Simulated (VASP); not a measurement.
# HfS2 with PBE: from relaxation to properties, part 2 of 7

Aim: relax HfS2 with PBE, compute its properties on that cell and hold them against experiment. The start is a computed cell from the Materials Project.

VASP 6.6.1; PBE; plane waves and PAW (Hf_pv, S).

So far, gap on the k-mesh (eV): step 2 (full relaxation (PBE)) 1.28. The relaxed cell has a = 3.647, c = 6.614 Å (conventional setting).

## Step 3: Second relaxation

A relaxation keeps the plane waves of the cell it began with, so it is repeated from the new cell, on a basis made for it.

Contents of INCAR:

```
SYSTEM = HfS2
PREC = Accurate
ENCUT = 400
EDIFF = 1E-06
NELM = 100
ISMEAR = 0
SIGMA = 0.05
LREAL = .FALSE.
ALGO = Normal
GGA = PE
NBANDS = 17
LORBIT = 11
LWAVE = .FALSE.
LCHARG = .FALSE.
KPAR = 2
IBRION = 2
NSW = 60
ISIF = 3
EDIFFG = -0.01
```

Contents of POSCAR:

```
HfS2
1.0
    3.6468124521      0.0000000000      0.0000000000
   -1.8234062261      3.1582322264      0.0000000000
    0.0000000000      0.0000000000      6.6140499468
Hf S
1 2
Direct
    0.0000000000      0.0000000000      0.0000000000
    0.6666666700      0.3333333300      0.7818515312
    0.3333333300      0.6666666700      0.2181484688
```

Contents of KPOINTS:

```
Automatic mesh
0
Gamma
6 6 3
0 0 0
```

The projector-augmented-wave data sets are Hf_pv and S (PBE family, release 64).

Started as:

```
$ mpirun -np 2 vasp_std
```

Output:

```text
[... set-up lines as in an earlier step ...]
 entering main loop
       N       E                     dE             d eps       ncg     rms          rms(c)
DAV:   1     0.826732985917E+02    0.82673E+02   -0.94916E+03   594   0.915E+02
DAV:   2    -0.196411390623E+02   -0.10231E+03   -0.99254E+02   785   0.217E+02
DAV:   3    -0.247280703517E+02   -0.50869E+01   -0.50737E+01   759   0.437E+01
DAV:   4    -0.247999523813E+02   -0.71882E-01   -0.71817E-01   859   0.601E+00
DAV:   5    -0.248016442543E+02   -0.16919E-02   -0.16912E-02   800   0.840E-01    0.483E+01
DAV:   6    -0.230188212039E+02    0.17828E+01   -0.48854E+00   680   0.107E+01    0.363E+01
DAV:   7    -0.229855810319E+02    0.33240E-01   -0.17775E+00   745   0.766E+00    0.345E+00
DAV:   8    -0.229195161968E+02    0.66065E-01   -0.30895E-01   664   0.312E+00    0.179E+00
DAV:   9    -0.229167937566E+02    0.27224E-02   -0.28315E-02   803   0.103E+00    0.808E-01
DAV:  10    -0.229169498003E+02   -0.15604E-03   -0.32946E-03   725   0.301E-01    0.320E-01
DAV:  11    -0.229170330910E+02   -0.83291E-04   -0.14017E-04   777   0.831E-02    0.148E-01
DAV:  12    -0.229170418735E+02   -0.87825E-05   -0.35095E-05   712   0.332E-02    0.350E-02
DAV:  13    -0.229170465448E+02   -0.46713E-05   -0.10263E-05   669   0.183E-02    0.133E-02
DAV:  14    -0.229170470457E+02   -0.50086E-06   -0.10617E-06   640   0.690E-03
   1 F= -.22917047E+02 E0= -.22917047E+02  d E =-.229170E+02
 curvature:   0.00 expect dE= 0.000E+00 dE for cont linesearch  0.000E+00
 trial: gam= 0.00000 g(F)=  0.118E-04 g(S)=  0.643E-06 ort = 0.000E+00 (trialstep = 0.100E+01)
 search vector abs. value=  0.125E-04
 bond charge predicted
       N       E                     dE             d eps       ncg     rms          rms(c)
DAV:   1    -0.229170549605E+02   -0.84157E-05   -0.59523E-04   611   0.125E-01    0.191E-02
DAV:   2    -0.229170570425E+02   -0.20820E-05   -0.30014E-05   795   0.300E-02    0.174E-02
DAV:   3    -0.229170568967E+02    0.14585E-06   -0.35549E-07   359   0.437E-03
   2 F= -.22917057E+02 E0= -.22917057E+02  d E =-.985103E-05
 trial-energy change:   -0.000010  1 .order   -0.000010   -0.000012   -0.000007
 step:   2.2732(harm=  2.2732)  dis= 0.00121  next Energy=   -22.917061 (dE=-0.142E-04)
 reached required accuracy - stopping structural energy minimisation
```

The job ended after 23 s (2 MPI ranks of AMD EPYC 7R43, shared host; peak memory 0.27 GiB).

Parts of OUTCAR (step 3):

```text
  LATTYP: Found a hexagonal cell.
 ALAT       =     3.6468124521
 C/A-ratio  =     1.8136523426

The static configuration has the point symmetry D_3d.

 Found     17 irreducible k-points:

   dimension x,y,z NGX =    24 NGY =   24 NGZ =   48
   dimension x,y,z NGXF=    48 NGYF=   48 NGZF=   96

   ENCUT  =  400.0 eV  29.40 Ry    5.42 a.u.   5.95  5.95 10.79*2*pi/ulx,y,z

   NELECT =      22.0000    total number of electrons

 E-fermi :   2.3377

 k-point     1 :       0.0000    0.0000    0.0000
  band No.  band energies     occupation
    ...
      7      -0.5988      2.00000
      8      -0.5988      2.00000
      9       1.6337      2.00000
     10       2.0105      2.00000
     11       2.0105      2.00000
     12       4.0859      0.00000
     13       4.0859      0.00000
     14       4.7227      0.00000
     15       7.3367      0.00000
     16       7.6875      0.00000
    ...

 k-point     2 :       0.1667    0.0000    0.0000
  band No.  band energies     occupation
    ...
      7      -0.9912      2.00000
      8      -0.4521      2.00000
      9       0.5020      2.00000
     10       1.4358      2.00000
     11       1.8285      2.00000
     12       3.9803      0.00000
     13       4.8366      0.00000
     14       5.1933      0.00000
     15       7.0971      0.00000
     16       7.6224      0.00000
    ...

  Total        0.0153183      0.0153183      0.0178275     -0.0000000      0.0000000     -0.0000000
  in kB        0.3221508      0.3221508      0.3749222     -0.0000000      0.0000000     -0.0000000
  external PRESSURE =       0.3397413 kB  Pullay stress =       0.0000000 kB

  energy-cutoff  :      400.00
  volume of cell :       76.18
      direct lattice vectors                 reciprocal lattice vectors
     3.647046936 -0.000000000  0.000000000     0.274194442  0.158306235  0.000000000
    -1.823523468  3.158435295 -0.000000000     0.000000000  0.316612470  0.000000000
    -0.000000000  0.000000000  6.613749116    -0.000000000 -0.000000000  0.151200171

 POSITION                                       TOTAL-FORCE (eV/Angst)
 -----------------------------------------------------------------------------------
      3.64705     -0.00000      0.00000        -0.000000      0.000000      0.000000
      1.82352      1.05281      5.17150        -0.000000      0.000000      0.005451
     -0.00000      2.10562      1.44225         0.000000     -0.000000     -0.005451
 -----------------------------------------------------------------------------------
    total drift:                                0.000000     -0.000000     -0.000000

  FREE ENERGIE OF THE ION-ELECTRON SYSTEM (eV)
  ---------------------------------------------------
  free  energy   TOTEN  =       -22.9170568967 eV

  energy  without entropy=      -22.9170568967  energy(sigma->0) =      -22.91705690

 total charge
# of ion       s       p       d       tot
------------------------------------------
    1        0.309   6.516   1.415   8.240
    2        1.340   2.428   0.000   3.768
    3        1.340   2.428   0.000   3.768
--------------------------------------------------
tot          2.990  11.372   1.415  15.776

[... 3 parts as in an earlier step ...]

[... 7 further parts left out ...]
```

CONTCAR:

```
HfS2
   1.00000000000000
     3.6470469357706485   -0.0000000000000037    0.0000000000000000
    -1.8235234679353305    3.1584352952155648   -0.0000000000000000
    -0.0000000000000000    0.0000000000000000    6.6137491155073400
  Hf              S
     1     2
Direct
     1.0000000000000000    0.0000000000000000    0.0000000000000000
     0.6666666699999979    0.3333333300000021    0.7819322638532951
     0.3333333300000021    0.6666666699999979    0.2180677361467050
```

Little changed from the start: no atom moved by 0.005 Å and no cell edge by 0.1 %.

This step gave:

| Item | Value |
| --- | --- |
| free energy (TOTEN) | -22.92 eV |
| Fermi energy | 2.338 eV |
| pressure | 0.03397 GPa |
| SCF cycles over all ionic steps | 17 |
| gap on the k-mesh | 1.279 eV |

It ends with a largest force of 0.005 eV/Å and a pressure of 0.03 GPa. The volume moved by under 0.01 %, so the volume is settled.

## Step 4: Density, ELF and potential (PBE)

A single point on the relaxed cell gives a clean self-consistent state, with density, ELF and potential written out.

Edit INCAR of step 3 so:

```diff
@@ -13,7 +13,5 @@
 LWAVE = .FALSE.
-LCHARG = .FALSE.
-KPAR = 2
-IBRION = 2
-NSW = 60
-ISIF = 3
-EDIFFG = -0.01
+LCHARG = .TRUE.
+ISIF = 2
+LELF = .TRUE.
+LVHAR = .TRUE.
```

Contents of POSCAR:

```
HfS2
1.0
    3.6470469358      0.0000000000      0.0000000000
   -1.8235234679      3.1584352952      0.0000000000
    0.0000000000      0.0000000000      6.6137491155
Hf S
1 2
Direct
    0.0000000000      0.0000000000      0.0000000000
    0.6666666700      0.3333333300      0.7819322639
    0.3333333300      0.6666666700      0.2180677361
```

KPOINTS is that of step 3.

Started as:

```
$ mpirun -np 2 vasp_std
```

Output:

```text
[banner, memory and clock lines left out]
running    2 mpi-ranks, on    1 nodes
 distrk:  each k-point on    2 cores,    1 groups
 distr:  one band on    1 cores,    2 groups

 POSCAR found type information on POSCAR HfS
 POSCAR found :  2 types and       3 ions
 LDA part: xc-table for (Slater+PW92), standard interpolation
|                                                                             |
|           W    W    AA    RRRRR   N    N  II  N    N   GGGG   !!!           |
|           W    W   A  A   R    R  NN   N  II  NN   N  G    G  !!!           |
|           W    W  A    A  R    R  N N  N  II  N N  N  G       !!!           |
|           W WW W  AAAAAA  RRRRR   N  N N  II  N  N N  G  GGG   !            |
|           WW  WW  A    A  R   R   N   NN  II  N   NN  G    G                |
|           W    W  A    A  R    R  N    N  II  N    N   GGGG   !!!           |
|                                                                             |
|     The number of bands has been changed from the values supplied in        |
|     The orbitals not found in the WAVECAR file will be initialized with     |
|     random numbers, which is usually adequate. For correlated               |
|     calculations, however, you should redo the groundstate calculation.     |
|     I found NBANDS = 17. Now, NBANDS = 18.                                  |
|                                                                             |

 POSCAR, INCAR and KPOINTS ok, starting setup
 FFT: planning ... GRIDC
 FFT: planning ... GRID_SOFT
 FFT: planning ... GRID
 WAVECAR not read
 entering main loop
       N       E                     dE             d eps       ncg     rms          rms(c)
DAV:   1     0.847745817180E+02    0.84775E+02   -0.94386E+03   612   0.866E+02
DAV:   2    -0.194031602958E+02   -0.10418E+03   -0.10123E+03   798   0.211E+02
DAV:   3    -0.247320445706E+02   -0.53289E+01   -0.53092E+01   826   0.429E+01
DAV:   4    -0.248000868938E+02   -0.68042E-01   -0.67986E-01   842   0.564E+00
DAV:   5    -0.248016536411E+02   -0.15667E-02   -0.15666E-02   810   0.793E-01    0.483E+01
DAV:   6    -0.230187806313E+02    0.17829E+01   -0.43287E+00   694   0.101E+01    0.361E+01
DAV:   7    -0.229873753775E+02    0.31405E-01   -0.17109E+00   714   0.732E+00    0.351E+00
DAV:   8    -0.229195514486E+02    0.67824E-01   -0.30579E-01   648   0.301E+00    0.181E+00
DAV:   9    -0.229167965770E+02    0.27549E-02   -0.28755E-02   784   0.100E+00    0.758E-01
DAV:  10    -0.229169494697E+02   -0.15289E-03   -0.34919E-03   712   0.295E-01    0.408E-01
DAV:  11    -0.229170382462E+02   -0.88777E-04   -0.11616E-04   762   0.766E-02    0.905E-02
DAV:  12    -0.229170519539E+02   -0.13708E-04   -0.30311E-05   694   0.302E-02    0.250E-02
DAV:  13    -0.229170562747E+02   -0.43209E-05   -0.96052E-06   706   0.169E-02    0.744E-03
DAV:  14    -0.229170566972E+02   -0.42242E-06   -0.12461E-06   686   0.702E-03
   1 F= -.22917057E+02 E0= -.22917057E+02  d E =-.182617E-11
```

The job ended after 23 s (2 MPI ranks; peak memory 0.21 GiB; 43 s of CPU time).

OUTCAR, selected parts (step 4):

```text
  LATTYP: Found a hexagonal cell.
 ALAT       =     3.6470469358
 C/A-ratio  =     1.8134532491

The static configuration has the point symmetry D_3d.

 Found     17 irreducible k-points:

   k-points           NKPTS =     17   k-points in BZ     NKDIM =     17   number of bands    NBANDS=     18

   NELECT =      22.0000    total number of electrons

 E-fermi :   2.2313

 k-point     1 :       0.0000    0.0000    0.0000
  band No.  band energies     occupation
    ...
      7      -0.5989      2.00000
      8      -0.5989      2.00000
      9       1.6338      2.00000
     10       2.0105      2.00000
     11       2.0105      2.00000
     12       4.0859      0.00000
     13       4.0859      0.00000
     14       4.7228      0.00000
     15       7.3367      0.00000
     16       7.6875      0.00000
    ...

 k-point     2 :       0.1667    0.0000    0.0000
  band No.  band energies     occupation
    ...
      7      -0.9912      2.00000
      8      -0.4521      2.00000
      9       0.5019      2.00000
     10       1.4358      2.00000
     11       1.8286      2.00000
     12       3.9803      0.00000
     13       4.8366      0.00000
     14       5.1934      0.00000
     15       7.0972      0.00000
     16       7.6224      0.00000
    ...

  Total        0.0091894      0.0091894      0.0149222     -0.0000000      0.0000000      0.0000000
  in kB        0.1932580      0.1932580      0.3138209     -0.0000000      0.0000000      0.0000000
  external PRESSURE =       0.2334456 kB  Pullay stress =       0.0000000 kB

  energy-cutoff  :      400.00
  volume of cell :       76.18
      direct lattice vectors                 reciprocal lattice vectors
     3.647046936  0.000000000  0.000000000     0.274194442  0.158306235  0.000000000
    -1.823523468  3.158435295  0.000000000     0.000000000  0.316612470  0.000000000
     0.000000000  0.000000000  6.613749116     0.000000000  0.000000000  0.151200171

 POSITION                                       TOTAL-FORCE (eV/Angst)
 -----------------------------------------------------------------------------------
      0.00000      0.00000      0.00000         0.000000      0.000000      0.000000
      1.82352      1.05281      5.17150        -0.000000      0.000000      0.005130
     -0.00000      2.10562      1.44225         0.000000     -0.000000     -0.005130
 -----------------------------------------------------------------------------------
    total drift:                                0.000000      0.000000     -0.000000

  FREE ENERGIE OF THE ION-ELECTRON SYSTEM (eV)
  ---------------------------------------------------
  free  energy   TOTEN  =       -22.9170566972 eV

  energy  without entropy=      -22.9170566972  energy(sigma->0) =      -22.91705670

[... 5 parts as in an earlier step ...]

[... 6 further parts left out ...]
```

Numbers from this step:

```yaml
scf_cycles: 14
bands: 18
fermi_energy: 2.231 eV
pressure: 0.02334 GPa
```

Valence electrons inside each PAW sphere by angular momentum. Sphere charges, by row:

```csv
atom,s (e),p (e),d (e),tot (e)
Hf1,0.309,6.516,1.415,8.24
S2,1.34,2.428,0,3.768
S3,1.34,2.428,0,3.768
```

Valence density in the ac plane at fractional y = 0.000, with atoms of Hf within 0.2 Å of it. It is the smooth field of the valence electrons, not physical close to the nuclei.

Values in e/Å³, 24 rows by 14 columns, each cell a mean:
```
3.4 3.1 2.2 0.9 0.3 0.2 0.2 0.2 0.2 0.2 0.4 1.2 2.4 3.2
2.6 2.2 1.4 0.6 0.3 0.2 0.2 0.2 0.2 0.2 0.3 0.8 1.7 2.4
1.1 0.9 0.6 0.3 0.3 0.3 0.3 0.3 0.3 0.3 0.3 0.4 0.7 1.0
0.3 0.3 0.2 0.2 0.3 0.3 0.4 0.4 0.4 0.3 0.3 0.2 0.2 0.3
0.1 0.1 0.1 0.2 0.3 0.3 0.4 0.4 0.4 0.3 0.2 0.2 0.1 0.1
0.1 0.1 0.1 0.1 0.2 0.3 0.4 0.4 0.3 0.3 0.2 0.1 0.1 0.1
0.0 0.1 0.1 0.1 0.2 0.2 0.3 0.3 0.3 0.2 0.1 0.1 0.1 0.0
0.0 0.0 0.0 0.1 0.1 0.1 0.2 0.2 0.2 0.1 0.1 0.1 0.0 0.0
0.0 0.0 0.0 0.0 0.1 0.1 0.1 0.1 0.1 0.1 0.0 0.0 0.0 0.0
0.0 0.0 0.0 0.0 0.0 0.0 0.0 0.0 0.0 0.0 0.0 0.0 0.0 0.0
0.0 0.0 0.0 0.0 0.0 0.0 0.0 0.0 0.0 0.0 0.0 0.0 0.0 0.0
0.0 0.0 0.0 0.0 0.0 0.0 0.0 0.0 0.0 0.0 0.0 0.0 0.0 0.0
0.0 0.0 0.0 0.0 0.0 0.0 0.0 0.0 0.0 0.0 0.0 0.0 0.0 0.0
0.0 0.0 0.0 0.0 0.0 0.0 0.0 0.0 0.0 0.0 0.0 0.0 0.0 0.0
0.0 0.0 0.0 0.0 0.0 0.1 0.1 0.1 0.1 0.1 0.0 0.0 0.0 0.0
0.0 0.0 0.0 0.1 0.1 0.1 0.1 0.1 0.1 0.1 0.1 0.0 0.0 0.0
0.0 0.0 0.1 0.1 0.1 0.2 0.2 0.2 0.2 0.2 0.1 0.1 0.1 0.0
0.1 0.1 0.1 0.1 0.2 0.3 0.3 0.4 0.3 0.3 0.2 0.1 0.1 0.1
0.1 0.1 0.1 0.2 0.2 0.3 0.4 0.4 0.4 0.3 0.2 0.2 0.1 0.1
0.2 0.2 0.2 0.2 0.3 0.3 0.4 0.4 0.4 0.3 0.3 0.2 0.2 0.2
0.8 0.7 0.4 0.3 0.3 0.3 0.3 0.3 0.3 0.3 0.3 0.3 0.5 0.7
2.1 1.8 1.1 0.5 0.3 0.2 0.2 0.2 0.2 0.2 0.3 0.6 1.3 1.9
3.3 3.0 2.0 0.8 0.3 0.2 0.2 0.2 0.2 0.2 0.4 1.1 2.3 3.1
3.5 3.3 2.4 1.0 0.4 0.2 0.2 0.2 0.2 0.2 0.4 1.4 2.7 3.4
```
Columns run along a (3.6 Å), rows up along c (6.6 Å). Atoms in or near the plane, at fractional coordinates: Hf at (0.00, 0.00).

ELF in the ac plane at fractional y = 0.000, with atoms of Hf within 0.2 Å of it. It is the smooth field of the valence electrons, not physical close to the nuclei.

Values, 24 rows by 14 columns, each cell a mean:
```
0.05 0.18 0.43 0.38 0.16 0.15 0.26 0.29 0.23 0.13 0.19 0.44 0.37 0.13
0.30 0.41 0.47 0.30 0.18 0.30 0.46 0.49 0.42 0.25 0.18 0.37 0.47 0.38
0.39 0.37 0.29 0.20 0.31 0.54 0.66 0.68 0.64 0.48 0.26 0.21 0.32 0.38
0.14 0.13 0.13 0.26 0.52 0.70 0.75 0.76 0.75 0.67 0.46 0.20 0.12 0.13
0.05 0.07 0.15 0.41 0.64 0.75 0.78 0.79 0.78 0.74 0.60 0.32 0.12 0.06
0.05 0.08 0.20 0.45 0.65 0.75 0.78 0.79 0.78 0.74 0.62 0.37 0.16 0.07
0.05 0.08 0.17 0.40 0.60 0.72 0.76 0.77 0.76 0.69 0.56 0.32 0.14 0.07
0.03 0.05 0.11 0.28 0.47 0.63 0.70 0.71 0.68 0.59 0.43 0.21 0.09 0.04
0.02 0.03 0.06 0.17 0.32 0.48 0.57 0.59 0.55 0.44 0.29 0.12 0.05 0.02
0.01 0.01 0.03 0.07 0.14 0.23 0.30 0.32 0.29 0.21 0.12 0.05 0.02 0.01
0.00 0.00 0.01 0.02 0.03 0.04 0.06 0.06 0.05 0.04 0.02 0.01 0.01 0.00
0.00 0.00 0.00 0.00 0.01 0.01 0.01 0.01 0.01 0.01 0.01 0.00 0.00 0.00
0.00 0.00 0.01 0.01 0.02 0.03 0.04 0.04 0.04 0.03 0.02 0.01 0.01 0.00
0.01 0.01 0.02 0.05 0.09 0.15 0.20 0.22 0.19 0.14 0.08 0.03 0.01 0.01
0.02 0.02 0.05 0.14 0.27 0.41 0.50 0.53 0.48 0.38 0.24 0.10 0.04 0.02
0.03 0.04 0.10 0.25 0.44 0.60 0.67 0.69 0.66 0.56 0.40 0.19 0.08 0.04
0.04 0.07 0.15 0.36 0.56 0.69 0.75 0.76 0.74 0.67 0.53 0.28 0.12 0.06
0.05 0.08 0.20 0.45 0.64 0.75 0.78 0.79 0.78 0.73 0.61 0.36 0.16 0.07
0.04 0.07 0.18 0.44 0.66 0.76 0.79 0.79 0.78 0.74 0.62 0.35 0.14 0.06
0.09 0.09 0.12 0.30 0.56 0.72 0.77 0.77 0.76 0.70 0.51 0.22 0.11 0.09
0.32 0.30 0.23 0.20 0.37 0.60 0.70 0.71 0.68 0.55 0.31 0.19 0.25 0.31
0.38 0.44 0.44 0.26 0.20 0.37 0.53 0.56 0.50 0.32 0.19 0.32 0.45 0.43
0.09 0.23 0.45 0.36 0.16 0.18 0.30 0.33 0.27 0.15 0.19 0.43 0.41 0.18
0.01 0.08 0.37 0.39 0.16 0.12 0.20 0.23 0.17 0.11 0.20 0.44 0.30 0.04
```
Columns run along a (3.6 Å), rows up along c (6.6 Å). Atoms in or near the plane, at fractional coordinates: Hf at (0.00, 0.00).

Electrostatic potential energy in the ac plane at fractional y = 0.000, with atoms of Hf within 0.2 Å of it. With pseudopotentials it is smooth inside the atoms' cores, unlike the true potential.

Ten even steps from '0' (-23 eV) to '9' (6 eV), each cell a mean:
```
00124788864200
01235788875310
22356788876432
44577877777654
67788877788777
88888877788888
99999888889999
99999999999999
99999999999999
99999999999999
99999999999999
99999999999999
99999999999999
99999999999999
99999999999999
99999999999999
99999888899999
88888877888888
77888877788887
55677777787765
23457788876533
11246788875321
00135788864200
00024688764200
```
Columns run along a (3.6 Å; values clipped at the 3rd and 97th percentile), rows up along c (6.6 Å). Atoms in or near the plane, at fractional coordinates: Hf at (0.00, 0.00).

In this run the pressure is 0.02 GPa, small enough to go on.

[end of part 2 of 7]

[Lines on the potential files, build, host, timing and source positions are cut from VASP's logs without a mark.]

[Logs are printed without paths, hosts, clocks, repeated set-up lines and the standing remarks that a program may print on its own settings, such as how far it seeks lower states.]

[Hosts, paths, dates, database ids (printed as entryN), source tags and the programs' standing remarks are cut or masked in the printed files.]

[A measured line is paired with the nearest computed mode of its activity, which favours agreement.]

[In band tables of VASP the shares of atoms and orbitals are scaled to a sum of 1 inside the atoms' spheres.]
